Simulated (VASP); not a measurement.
**Al2CoO4: structure and properties in VASP**

Aim: relax Al2CoO4, then compute properties on the relaxed cell. The steps: relaxing cell and atoms (r2SCAN), single point with fields (r2SCAN), bands along the symmetry lines (r2SCAN), density of states (r2SCAN), zone-centre phonons (r2SCAN) and field gradients at the nuclei (r2SCAN). The start is a computed cell from the Materials Project.

Main program and level: VASP 6.6.1; r2SCAN, spin-polarised from a ferromagnetic start; plane waves and PAW (Al, Co, O).

### 1. The structure

Before any relaxation, the start is as follows. It takes space group Fd-3m (No. 227, cubic). The conventional cell has a = 8.080 Å, b = 8.080 Å, c = 8.080 Å, α = 90.00°, β = 90.00°, γ = 90.00°. Al has 6 O at 1.91 Å nearest. Co has 4 O at 1.95 Å nearest. O has 3 Al at 1.91 Å and 1 Co at 1.95 Å nearest. Farther neighbours and most contacts between anions are not listed.

Structure file:

```xyz
14
Lattice="0.0000 4.0402 4.0402 4.0402 0.0000 4.0402 4.0402 4.0402 0.0000" Properties=species:S:1:pos:R:3 pbc="T T T"
Al    3.0302    5.0503    3.0302
Al    5.0503    3.0302    3.0302
Al    3.0302    3.0302    5.0503
Al    5.0503    5.0503    5.0503
Co    0.0000    0.0000    0.0000
Co    2.0201    2.0201    2.0201
O     4.9333    3.1471    4.9333
O     6.9534    6.9534    6.9534
O     4.9333    4.9333    3.1471
O     3.1471    4.9333    4.9333
O     6.9534    5.1672    5.1672
O     5.1672    5.1672    6.9534
O     3.1471    3.1471    3.1471
O     5.1672    6.9534    5.1672
```

### 2. Relaxing cell and atoms (r2SCAN)

The start need not lie at this functional's minimum. ISIF = 3 frees volume, shape and positions, and EDIFFG sets the threshold on forces and stress at which the search stops. r2SCAN adds the kinetic-energy density, costs more than a GGA and is run with LASPH.

The input, INCAR:

```
SYSTEM = Al2CoO4
PREC = Accurate
ENCUT = 520
EDIFF = 1E-06
NELM = 100
ISMEAR = 0
SIGMA = 0.05
LREAL = .FALSE.
ALGO = Normal
METAGGA = R2SCAN
LASPH = .TRUE.
NBANDS = 63
ISPIN = 2
MAGMOM = 0 0 0 0 2 2 0 0 0 0 0 0 0 0
LMAXMIX = 4
LORBIT = 11
LWAVE = .FALSE.
LCHARG = .FALSE.
KPAR = 8
IBRION = 2
NSW = 60
ISIF = 3
EDIFFG = -0.01
```

The input, POSCAR:

```
Al2CoO4
1.0
    0.0000000000      4.0402036295      4.0402036295
    4.0402036295      0.0000000000      4.0402036295
    4.0402036295      4.0402036295      0.0000000000
Al Co O
4 2 8
Direct
    0.6250000000      0.1250000000      0.6250000000
    0.1250000000      0.6250000000      0.6250000000
    0.6250000000      0.6250000000      0.1250000000
    0.6250000000      0.6250000000      0.6250000000
    0.0000000000      0.0000000000      0.0000000000
    0.2500000000      0.2500000000      0.2500000000
    0.3894718400      0.8315844900      0.3894718400
    0.8605281600      0.8605281600      0.8605281600
    0.3894718400      0.3894718400      0.8315844900
    0.8315844900      0.3894718400      0.3894718400
    0.4184155100      0.8605281600      0.8605281600
    0.8605281600      0.8605281600      0.4184155100
    0.3894718400      0.3894718400      0.3894718400
    0.8605281600      0.4184155100      0.8605281600
```

The input, KPOINTS:

```
Automatic mesh
0
Gamma
5 5 5
0 0 0
```

The projector-augmented-wave data sets are Al, Co and O (PBE family, release 64).

On the command line:

```
mpirun -np 8 vasp_std
```

What it wrote:

```text
[banner, memory and clock lines left out]
running    8 mpi-ranks, on    1 nodes
 distrk:  each k-point on    1 cores,    8 groups
 distr:  one band on    1 cores,    1 groups

 POSCAR found type information on POSCAR AlCoO
 POSCAR found :  3 types and      14 ions
|                                                                             |
|           W    W    AA    RRRRR   N    N  II  N    N   GGGG   !!!           |
|           W    W   A  A   R    R  NN   N  II  NN   N  G    G  !!!           |
|           W    W  A    A  R    R  N N  N  II  N N  N  G       !!!           |
|           W WW W  AAAAAA  RRRRR   N  N N  II  N  N N  G  GGG   !            |
|           WW  WW  A    A  R   R   N   NN  II  N   NN  G    G                |
|           W    W  A    A  R    R  N    N  II  N    N   GGGG   !!!           |
|                                                                             |
|     For optimal performance we recommend to set                             |
|       NCORE = 2 up to number-of-cores-per-socket                            |
|     NCORE specifies how many cores store one orbital (NPAR=cpu/NCORE).      |
|     This setting can greatly improve the performance of VASP for DFT.       |
|     The default, NCORE=1 might be grossly inefficient on modern             |
|     multi-core architectures or massively parallel machines. Do your        |
|     Unfortunately you need to use the default for GW and RPA                |
|     calculations (for HF NCORE is supported but not extensively tested      |
|     yet).                                                                   |
|                                                                             |

|                                                                             |
|               ----> ADVICE to this user running VASP <----                  |
|                                                                             |
|     You enforced a specific xc type in the INCAR file but a different       |
|     [... a line on the potential file left out ...]
|     I HOPE YOU KNOW WHAT YOU ARE DOING!                                     |
|                                                                             |

 LDA part: xc-table for (None), standard interpolation
 POSCAR, INCAR and KPOINTS ok, starting setup
 FFT: planning ... GRIDC
 FFT: planning ... GRID_SOFT
 FFT: planning ... GRID
 WAVECAR not read
 entering main loop
       N       E                     dE             d eps       ncg     rms          rms(c)
DAV:   1     0.744024175196E+03    0.74402E+03   -0.35110E+04  2520   0.132E+03
DAV:   2    -0.726919765805E+02   -0.81672E+03   -0.73300E+03  2688   0.370E+02
DAV:   3    -0.171866396077E+03   -0.99174E+02   -0.95525E+02  2853   0.142E+02
DAV:   4    -0.175238815583E+03   -0.33724E+01   -0.33184E+01  3184   0.278E+01
DAV:   5    -0.175340971307E+03   -0.10216E+00   -0.10199E+00  3531   0.473E+00    0.347E+01
DAV:   6    -0.145946979895E+03    0.29394E+02   -0.14139E+02  3625   0.853E+01    0.613E+01
DAV:   7    -0.137132852309E+03    0.88141E+01   -0.43388E+01  3250   0.110E+02    0.140E+01
DAV:   8    -0.139040519034E+03   -0.19077E+01   -0.78963E+00  3516   0.173E+01    0.762E+00
DAV:   9    -0.139718727428E+03   -0.67821E+00   -0.10055E+00  3665   0.818E+00    0.294E+00
DAV:  10    -0.139732586256E+03   -0.13859E-01   -0.26654E-01  3513   0.515E+00    0.212E+00
DAV:  11    -0.139753939551E+03   -0.21353E-01   -0.49807E-02  3011   0.175E+00    0.984E-01
DAV:  12    -0.139753876251E+03    0.63300E-04   -0.57215E-03  3336   0.578E-01    0.424E-01
DAV:  13    -0.139752697829E+03    0.11784E-02   -0.23097E-03  3722   0.841E-01    0.138E-01
DAV:  14    -0.139752787276E+03   -0.89446E-04   -0.16483E-03  3840   0.389E-01    0.342E-02
DAV:  15    -0.139752803250E+03   -0.15975E-04   -0.23426E-04  2882   0.792E-02    0.208E-02
DAV:  16    -0.139752798711E+03    0.45396E-05   -0.23540E-05  3304   0.335E-02    0.119E-02
DAV:  17    -0.139752795409E+03    0.33017E-05   -0.36543E-06  2835   0.121E-02    0.523E-03
DAV:  18    -0.139752796884E+03   -0.14753E-05   -0.72908E-07  1864   0.144E-02    0.126E-03
DAV:  19    -0.139752797050E+03   -0.16549E-06   -0.33567E-07  1673   0.303E-03
   1 F= -.13975280E+03 E0= -.13975280E+03  d E =-.139753E+03  mag=     6.0000
 curvature:   0.00 expect dE= 0.000E+00 dE for cont linesearch  0.000E+00
 trial: gam= 0.00000 g(F)=  0.216E-03 g(S)=  0.363E-02 ort = 0.000E+00 (trialstep = 0.100E+01)
 search vector abs. value=  0.385E-02
 bond charge predicted
       N       E                     dE             d eps       ncg     rms          rms(c)
DAV:   1    -0.139770409156E+03   -0.17612E-01   -0.38731E-01  3221   0.390E+00    0.102E+00
DAV:   2    -0.139753291227E+03    0.17118E-01   -0.45168E-02  3373   0.152E+00    0.513E-01
DAV:   3    -0.139752891998E+03    0.39923E-03   -0.34688E-03  2916   0.271E-01    0.286E-01
DAV:   4    -0.139752738704E+03    0.15329E-03   -0.86560E-05  2952   0.606E-02    0.108E-01
DAV:   5    -0.139752617211E+03    0.12149E-03   -0.60465E-05  3603   0.564E-02    0.191E-02
DAV:   6    -0.139752606134E+03    0.11077E-04   -0.13340E-05  3165   0.266E-02    0.829E-03
DAV:   7    -0.139752605814E+03    0.32067E-06   -0.19602E-06  2259   0.707E-03
   2 F= -.13975261E+03 E0= -.13975261E+03  d E =0.191236E-03  mag=     6.0000
 trial-energy change:    0.000191  1 .order   -0.000001   -0.003851    0.003850
 step:   0.4629(harm=  0.5001)  dis= 0.00031  next Energy=  -139.753669 (dE=-0.872E-03)
 bond charge predicted
       N       E                     dE             d eps       ncg     rms          rms(c)
DAV:   1    -0.139758693134E+03   -0.60870E-02   -0.11197E-01  3221   0.210E+00    0.546E-01
DAV:   2    -0.139753797409E+03    0.48957E-02   -0.13079E-02  3373   0.815E-01    0.276E-01
DAV:   3    -0.139753703416E+03    0.93993E-04   -0.10128E-03  2909   0.146E-01    0.155E-01
DAV:   4    -0.139753677597E+03    0.25819E-04   -0.24876E-05  2942   0.322E-02    0.578E-02
DAV:   5    -0.139753654895E+03    0.22701E-04   -0.17342E-05  3524   0.309E-02    0.107E-02
DAV:   6    -0.139753660585E+03   -0.56901E-05   -0.38107E-06  2559   0.152E-02    0.474E-03
DAV:   7    -0.139753660946E+03   -0.36079E-06   -0.92685E-07  1652   0.450E-03
   3 F= -.13975366E+03 E0= -.13975366E+03  d E =-.863896E-03  mag=     6.0000
 curvature:  -0.25 expect dE=-0.121E-04 dE for cont linesearch -0.382E-05
 trial: gam=-0.05051 g(F)=  0.218E-04 g(S)=  0.267E-04 ort = 0.243E-03 (trialstep = 0.893E+00)
 search vector abs. value=  0.338E-04
 reached required accuracy - stopping structural energy minimisation
```

Elapsed: 4.9 min, on 8 MPI ranks of AMD EPYC 9R45, shared host; peak memory 3.4 GiB; 31 min of CPU time.

The logs omit lines about the potential files and the build; timing stands in the text.

OUTCAR, selected parts (step 2):

```text
ion  position               nearest neighbor table
   1  0.625  0.125  0.625-   8 1.91  13 1.91  12 1.91   9 1.91  10 1.91  11 1.91   4 2.86   3 2.86
                             2 2.86   3 2.86   4 2.86   2 2.86
   2  0.125  0.625  0.625-   8 1.91  13 1.91  12 1.91   9 1.91   7 1.91  14 1.91   4 2.86   3 2.86
                             1 2.86   1 2.86   3 2.86   4 2.86
   3  0.625  0.625  0.125-   8 1.91  13 1.91  10 1.91  11 1.91   7 1.91  14 1.91   4 2.86   1 2.86
                             2 2.86   4 2.86   1 2.86   2 2.86
   4  0.625  0.625  0.625-   7 1.91   9 1.91  10 1.91  11 1.91  12 1.91  14 1.91   1 2.86   2 2.86
                             3 2.86   3 2.86   1 2.86   2 2.86
   5  0.000  0.000  0.000-  11 1.95  12 1.95  14 1.95   8 1.95
   6  0.250  0.250  0.250-   7 1.95   9 1.95  10 1.95  13 1.95
   7  0.389  0.832  0.389-   4 1.91   3 1.91   2 1.91   6 1.95
   8  0.861  0.861  0.861-   1 1.91   2 1.91   3 1.91   5 1.95
   9  0.389  0.389  0.832-   4 1.91   2 1.91   1 1.91   6 1.95
  10  0.832  0.389  0.389-   4 1.91   3 1.91   1 1.91   6 1.95
  11  0.418  0.861  0.861-   4 1.91   3 1.91   1 1.91   5 1.95
  12  0.861  0.861  0.418-   4 1.91   2 1.91   1 1.91   5 1.95
  13  0.389  0.389  0.389-   1 1.91   2 1.91   3 1.91   6 1.95
  14  0.861  0.418  0.861-   4 1.91   3 1.91   2 1.91   5 1.95

  LATTYP: Found a face centered cubic cell.
 ALAT       =     8.0804072590

 Subroutine GETGRP returns: Found 48 space group operations
 (whereof 24 operations were pure point group operations)

The static configuration has the point symmetry T_d .
 The point group associated with its full space group is O_h .

 Found     10 irreducible k-points:

   k-points           NKPTS =     10   k-points in BZ     NKDIM =     10   number of bands    NBANDS=     63

   dimension x,y,z NGX =    42 NGY =   42 NGZ =   42
   dimension x,y,z NGXF=    84 NGYF=   84 NGZF=   84

   ENCUT  =  520.0 eV  38.22 Ry    6.18 a.u.  10.62 10.62 10.62*2*pi/ulx,y,z

   NELECT =      78.0000    total number of electrons

 k-points in reciprocal lattice and weights: Automatic mesh
   0.00000000  0.00000000  0.00000000       0.008
   0.20000000  0.00000000  0.00000000       0.064
   0.40000000  0.00000000  0.00000000       0.064
   0.20000000  0.20000000  0.00000000       0.048
   0.40000000  0.20000000  0.00000000       0.192
  -0.40000000  0.20000000  0.00000000       0.192
  -0.20000000  0.20000000  0.00000000       0.096
   0.40000000  0.40000000  0.00000000       0.048
  -0.40000000  0.40000000  0.00000000       0.096
  -0.40000000  0.40000000  0.20000000       0.192

 average (electrostatic) potential at core
       1 -75.3148       2 -75.3148       3 -75.3148       4 -75.3148       5 -85.9831
       6 -85.9831       7 -71.8022       8 -71.8022       9 -71.8022      10 -71.8022
      11 -71.8022      12 -71.8022      13 -71.8022      14 -71.8022

 E-fermi :   7.2679

 spin component 1
 k-point     1 :       0.0000    0.0000    0.0000
  band No.  band energies     occupation
    ...
     38       5.6472      1.00000
     39       5.6473      1.00000
     40       6.1055      1.00000
     41       6.1055      1.00000
     42       6.1055      1.00000
     43      10.1894      0.00000
     44      14.1806      0.00000
     45      14.1807      0.00000
     46      14.1807      0.00000
     47      14.4937      0.00000
    ...

 k-point     2 :       0.2000    0.0000    0.0000
  band No.  band energies     occupation
    ...
     38       5.6152      1.00000
     39       5.6587      1.00000
     40       5.6587      1.00000
     41       6.0451      1.00000
     42       6.0451      1.00000
     43      10.8057      0.00000
     44      13.7912      0.00000
     45      14.4325      0.00000
     46      14.4325      0.00000
     47      14.6029      0.00000
    ...

 k-point     3 :       0.4000    0.0000    0.0000
  band No.  band energies     occupation
    ...
     38       5.5216      1.00000
     39       5.6861      1.00000
     40       5.6862      1.00000
     41       5.8916      1.00000
     42       5.8916      1.00000
     43      12.0051      0.00000
     44      13.1440      0.00000
     45      14.7207      0.00000
     46      15.0197      0.00000
     47      15.0198      0.00000
    ...

 k-point     4 :       0.2000    0.2000    0.0000
  band No.  band energies     occupation
    ...
     38       5.6717      1.00000
     39       5.6718      1.00000
     40       5.7164      1.00000
     41       5.9003      1.00000
     42       5.9003      1.00000
     43      11.0001      0.00000
     44      14.0530      0.00000
     45      14.3817      0.00000
     46      14.3817      0.00000
     47      14.6164      0.00000
    ...

 k-point     5 :       0.4000    0.2000    0.0000
  band No.  band energies     occupation
    ...
     38       5.6067      1.00000
     39       5.6154      1.00000
     40       5.6694      1.00000
     41       5.7891      1.00000
     42       5.8525      1.00000
     43      11.9772      0.00000
     44      13.6849      0.00000
     45      14.4768      0.00000
     46      14.8785      0.00000
     47      15.3136      0.00000
    ...

 k-point     6 :      -0.4000    0.2000    0.0000
  band No.  band energies     occupation
    ...
     38       5.4900      1.00000
     39       5.5328      1.00000
     40       5.6579      1.00000
     41       5.7412      1.00000
     42       5.9428      1.00000
     43      12.6421      0.00000
     44      13.2468      0.00000
     45      14.4005      0.00000
     46      15.2761      0.00000
     47      15.6319      0.00000
    ...

  Total        0.0508613      0.0508613      0.0508613     -0.0000000      0.0000000      0.0000000
  in kB        0.6160650      0.6160650      0.6160650     -0.0000000      0.0000000      0.0000000
  external PRESSURE =       0.6160650 kB  Pullay stress =       0.0000000 kB

  energy-cutoff  :      520.00
  volume of cell :      132.27
      direct lattice vectors                 reciprocal lattice vectors
     0.000000000  4.044025257  4.044025257    -0.123639188  0.123639188  0.123639188
     4.044025257  0.000000000  4.044025257     0.123639188 -0.123639188  0.123639188
     4.044025257  4.044025257  0.000000000     0.123639188  0.123639188 -0.123639188

 POSITION                                       TOTAL-FORCE (eV/Angst)
 -----------------------------------------------------------------------------------
      3.03302      5.05503      3.03302        -0.000000     -0.000000     -0.000000
      5.05503      3.03302      3.03302        -0.000000     -0.000000     -0.000000
      3.03302      3.03302      5.05503        -0.000000     -0.000000     -0.000000
      5.05503      5.05503      5.05503        -0.000000     -0.000000     -0.000000
      0.00000      0.00000      0.00000        -0.000000     -0.000000     -0.000000
      2.02201      2.02201      2.02201        -0.000000     -0.000000     -0.000000
      4.93829      3.14976      4.93829        -0.004343      0.004343     -0.004343
      6.96030      6.96030      6.96030        -0.004343     -0.004343     -0.004343
      4.93829      4.93829      3.14976        -0.004343     -0.004343      0.004343
      3.14976      4.93829      4.93829         0.004343     -0.004343     -0.004343
      6.96030      5.17177      5.17177        -0.004343      0.004343      0.004343
      5.17177      5.17177      6.96030         0.004343      0.004343     -0.004343
      3.14976      3.14976      3.14976         0.004343      0.004343      0.004343
      5.17177      6.96030      5.17177         0.004343     -0.004343      0.004343
 -----------------------------------------------------------------------------------
    total drift:                               -0.000000     -0.000000      0.000000

  FREE ENERGIE OF THE ION-ELECTRON SYSTEM (eV)
  ---------------------------------------------------
  free  energy   TOTEN  =      -139.7536609462 eV

  energy  without entropy=     -139.7536609462  energy(sigma->0) =     -139.75366095

 reached required accuracy - stopping structural energy minimisation

 total charge
# of ion       s       p       d       tot
------------------------------------------
    1        0.304   0.400   0.000   0.705
    2        0.304   0.400   0.000   0.705
    3        0.304   0.400   0.000   0.705
    4        0.304   0.400   0.000   0.705
    5        0.351   0.454   7.125   7.930
    6        0.351   0.454   7.125   7.930
    7        1.553   3.630   0.000   5.183
    8        1.553   3.630   0.000   5.183
    9        1.553   3.630   0.000   5.183
   10        1.553   3.630   0.000   5.183
   11        1.553   3.630   0.000   5.183
   12        1.553   3.630   0.000   5.183
   13        1.553   3.630   0.000   5.183
   14        1.553   3.630   0.000   5.183
--------------------------------------------------
tot         14.341  31.553  14.249  60.143

 magnetization (x)
# of ion       s       p       d       tot
------------------------------------------
    1        0.001   0.002   0.000   0.003
    2        0.001   0.002   0.000   0.003
    3        0.001   0.002   0.000   0.003
    4        0.001   0.002   0.000   0.003
    5        0.022   0.062   2.563   2.647
    6        0.022   0.062   2.563   2.647
    7        0.005   0.052   0.000   0.057
    8        0.005   0.052   0.000   0.057
    9        0.005   0.052   0.000   0.057
   10        0.005   0.052   0.000   0.057
   11        0.005   0.052   0.000   0.057
   12        0.005   0.052   0.000   0.057
   13        0.005   0.052   0.000   0.057
   14        0.005   0.052   0.000   0.057
--------------------------------------------------
tot          0.086   0.547   5.126   5.758

[... 6 further parts left out ...]
```

CONTCAR:

```
Al2CoO4
   1.00000000000000
     0.0000000000000000    4.0440252571051296    4.0440252571051296
     4.0440252571051296    0.0000000000000000    4.0440252571051296
     4.0440252571051296    4.0440252571051296    0.0000000000000000
  Al              Co              O
     4     2     8
Direct
     0.6250000000000000    0.1250000000000000    0.6250000000000000
     0.1250000000000000    0.6250000000000000    0.6250000000000000
     0.6250000000000000    0.6250000000000000    0.1250000000000000
     0.6250000000000000    0.6250000000000000    0.6250000000000000
     0.0000000000000000    0.0000000000000000    0.0000000000000000
     0.2500000000000000    0.2500000000000000    0.2500000000000000
     0.3894339990569584    0.8316980128291186    0.3894339990569584
     0.8605660009430416    0.8605660009430416    0.8605660009430416
     0.3894339990569584    0.3894339990569584    0.8316980128291186
     0.8316980128291186    0.3894339990569584    0.3894339990569584
     0.4183019871708814    0.8605660009430416    0.8605660009430416
     0.8605660009430416    0.8605660009430416    0.4183019871708814
     0.3894339990569584    0.3894339990569584    0.3894339990569584
     0.8605660009430416    0.4183019871708814    0.8605660009430416
```

The magnetic state follows from one typed start and may not be the lowest. Experiment finds antiferromagnetic order in this phase (below 6.5 K, arxiv:1607.05309), so this ferromagnetic run describes another state. The gap is read on the k-mesh alone, so it is an upper bound where the band edges lie off the mesh. The PAW data sets were made with PBE, which is usual practice but a small mismatch for other functionals. The run keeps the 48 symmetry operations of its start, so it cannot find a distortion of lower symmetry.

(Continued in part 2 of 6.)

[Lines on the potential files, build, host, timing and source positions are cut from VASP's logs without a mark.]

[Logs are printed without paths, hosts, clocks, repeated set-up lines and the standing remarks that a program may print on its own settings, such as how far it seeks lower states.]

[Hosts, paths, dates, database ids (printed as entryN), source tags and the programs' standing remarks are cut or masked in the printed files.]

[A measured line is paired with the nearest computed mode of its activity, which favours agreement.]

[In band tables of VASP the shares of atoms and orbitals are scaled to a sum of 1 inside the atoms' spheres.]
